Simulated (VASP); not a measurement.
# CrTe2 (P-3m1) in VASP: notebook, part 2 of 2

VASP 6.6.1. Earlier steps stand in the parts before.

## (3) Single point, PBEsol, collinear spin, ferromagnetic start

This run uses another cell than the first one, of 29.38 Å³/atom.

File INCAR:

```
  ALGO = Normal
  EDIFF = 1E-6
  ENCUT = 520
  GGA = PS
  ISIF = 2
  ISMEAR = -1
  ISPIN = 2
  LASPH = T
  LCHARG = T
  LELF = T
  LMAXMIX = 4
  LORBIT = 11
  LREAL = F
  LVHAR = T
  LWAVE = F
  MAGMOM = 2.1 0 0
  NBANDS = 23
  NELM = 150
  PREC = Accurate
  SIGMA = 0.15
```

File KPOINTS:

```
k-points
0
Gamma
  9 9 5
```

File POSCAR:

```
CrTe2
1.0
    3.9879660556      0.0000000000      0.0000000000
   -1.9939830330      3.4536799173      0.0000000000
    0.0000000000      0.0000000000      6.3996755034
Cr Te
1 2
Direct
    0.0000000000      0.0000000000      0.5000000000
    0.3333333333      0.6666666667      0.2521245300
    0.6666666667      0.3333333333      0.7478754700
```

Potentials or basis: VASP PAW PBE potentials, release 64 (Cr_pv, Te).

Run with:

```console
$ cat potpaw_PBE.64/Cr_pv/POTCAR potpaw_PBE.64/Te/POTCAR > POTCAR
$ mpirun -np 1 vasp_std > vasp.out
```

OUTCAR:

```text
EDIFF = 1E-6
   ENCUT = 520
   GGA = PS
   ISIF = 2
   ISMEAR = -1
   ISPIN = 2
   LASPH = T
   LORBIT = 11
   LREAL = F
   NELM = 150
   PREC = Accurate

 ion  position               nearest neighbor table
   1  0.000  0.000  0.500-   3 2.80   2 2.80   3 2.80   2 2.80   3 2.80   2 2.80
   2  0.333  0.667  0.252-   1 2.80   1 2.80   1 2.80
   3  0.667  0.333  0.748-   1 2.80   1 2.80   1 2.80

  LATTYP: Found a hexagonal cell.
 ALAT       =     3.9879660556
 C/A-ratio  =     1.6047467341

  Lattice vectors:

 A1 = (   3.9879660556,   0.0000000000,   0.0000000000)
 A2 = (  -1.9939830330,   3.4536799173,   0.0000000000)
 A3 = (   0.0000000000,   0.0000000000,   6.3996755034)

Analysis of symmetry for initial positions (statically):
=====================================================================
 Subroutine PRICEL returns:
 Original cell was already a primitive cell.

 Routine SETGRP: Setting up the symmetry group for a
 hexagonal supercell.

 Subroutine GETGRP returns: Found 12 space group operations
 (whereof 12 operations were pure point group operations)
 out of a pool of 24 trial point group operations.

The static configuration has the point symmetry D_3d.

Analysis of symmetry for dynamics (positions and initial velocities):
=====================================================================
 Subroutine PRICEL returns:
 Original cell was already a primitive cell.

 Routine SETGRP: Setting up the symmetry group for a
 hexagonal supercell.

 Subroutine GETGRP returns: Found 12 space group operations
 (whereof 12 operations were pure point group operations)
 out of a pool of 24 trial point group operations.

The dynamic configuration has the point symmetry D_3d.

Analysis of structural, dynamic, and magnetic symmetry:
=====================================================================
 Subroutine PRICEL returns:
 Original cell was already a primitive cell.

 Routine SETGRP: Setting up the symmetry group for a
 hexagonal supercell.

[... 146 lines left out ...]
 Free energy of the ion-electron system (eV)
  ---------------------------------------------------
  ext. energy  EPLUGINS =         0.00000000
  ---------------------------------------------------
  free energy    TOTEN  =       -17.44405483 eV

  energy without entropy =      -17.30468307  energy(sigma->0) =      -17.37436895

 E-fermi :   4.8957     XC(G=0):  -9.4954

 val. band max:        4.8874856023   @ k =   0.0000   0.1111   0.2000
 cond. band min:       4.9028461283   @ k =   0.2222   0.2222   0.2000
 fundamental gap:      0.0153605260
 Fermi energy:         4.8957363673

 spin component 1

 k-point     1 :       0.0000    0.0000    0.0000
  band No.  band energies     occupation
      1     -38.8285      1.00000
      2     -38.8251      1.00000
      3     -38.8251      1.00000
      4      -6.7839      1.00000
      5      -5.2603      1.00000
      6       0.4509      1.00000
[... 613 lines left out ...]
     22      13.0187      0.00000
     23      13.5540      0.00000

 [... further k-points ...]

 spin component 2

 k-point     1 :       0.0000    0.0000    0.0000
  band No.  band energies     occupation
      1     -35.9431      1.00000
      2     -35.9168      1.00000
      3     -35.9168      1.00000
      4      -6.8884      1.00000
      5      -5.4479      1.00000
      6       0.5966      1.00000
[... 613 lines left out ...]
     22      13.8645      0.00000
     23      14.8767      0.00000

 [... further k-points ...]
[... 5 lines left out ...]
  --------------------------------------------------------------------------------------
  -------------------------------------------------------------------------------------
  Total       -4.2030284     -4.2030284     -3.8270741      0.0000000      0.0000000      0.0000000
  in kB      -76.3978981    -76.3978983    -69.5642275      0.0000001      0.0000000      0.0000000
  external PRESSURE =     -74.1200080 kB  Pullay stress =       0.0000000 kB

 VOLUME and BASIS-vectors are now :
 -----------------------------------------------------------------------------
  energy-cutoff  :      520.00
  volume of cell :       88.14
      direct lattice vectors                 reciprocal lattice vectors
     3.987966056  0.000000000  0.000000000     0.250754391  0.144773115  0.000000000
    -1.993983033  3.453679917  0.000000000     0.000000000  0.289546230  0.000000000
     0.000000000  0.000000000  6.399675503     0.000000000  0.000000000  0.156257923

 POSITION                                       TOTAL-FORCE (eV/Angst)
 -----------------------------------------------------------------------------------
      0.00000      0.00000      3.19984        -0.000000      0.000000      0.000000
     -0.00000      2.30245      1.61352        -0.000000      0.000000      0.766416
      1.99398      1.15123      4.78616         0.000000      0.000000     -0.766416
 -----------------------------------------------------------------------------------
    total drift:                                0.000000     -0.000000      0.000000

  FREE ENERGIE OF THE ION-ELECTRON SYSTEM (eV)
  ---------------------------------------------------
  free  energy   TOTEN  =       -17.4440548282 eV

  energy  without entropy=      -17.3046830744  energy(sigma->0) =      -17.37436895

 total charge

# of ion       s       p       d       tot
------------------------------------------
    1        0.259   6.194   4.063  10.516
    2        1.387   1.907   0.028   3.323
    3        1.387   1.907   0.028   3.323
--------------------------------------------------
tot          3.034  10.008   4.120  17.162

 magnetization (x)

# of ion       s       p       d       tot
------------------------------------------
    1        0.040   0.024   2.848   2.911
    2       -0.005  -0.202   0.005  -0.202
    3       -0.005  -0.202   0.005  -0.202
--------------------------------------------------
tot          0.031  -0.381   2.858   2.507
```

stdout:

```text
POSCAR found type information on POSCAR CrTe
 POSCAR found :  2 types and       3 ions
 scaLAPACK will be used
 -----------------------------------------------------------------------------
|                                                                             |
|                                                                             |
|     You enforced a specific xc type in the INCAR file but a different       |
|     I HOPE YOU KNOW WHAT YOU ARE DOING!                                     |
|                                                                             |
 -----------------------------------------------------------------------------

 LDA part: xc-table for (Slater+PW92), standard interpolation
 POSCAR, INCAR and KPOINTS ok, starting setup
 FFT: planning ... GRIDC
 FFT: planning ... GRID_SOFT
 FFT: planning ... GRID
 WAVECAR not read
 entering main loop
```

Run time: 1.8 min. Hardware: 1 thread of Intel Xeon 6975P-C (Granite Rapids), shared host; peak memory 0.33 GiB.

Results:

```
Free energy                                           : -17.4441 eV
Pressure                                              : -7.4 GPa
Largest force                                         : 0.766 eV/Å
Net moment                                            : 2.52 μB per cell
Site moments                                          : Cr +2.91; Te -0.20 μB
Valence electrons inside the program's atomic spheres : Cr 10.52; Te 3.32
```

Forces on the atoms (eV/Å):
```
Cr   0.000  0.000  0.000
Te   0.000  0.000  0.766
Te   0.000  0.000 -0.766
```

Caveat: the cell stands under tension; an empty level that is flat over the whole mesh marks a ghost state of the potentials, not a band; the PAW data sets were made with another functional, which shifts forces and pressure a little; spin-orbit coupling is left out, which moves the levels of the heavy elements; this functional lacks dispersion, which binds layers or chains, so the pressure and a relaxed spacing across them are unreliable; a cell with one magnetic atom can't hold antiferromagnetic order, which such compounds often take.
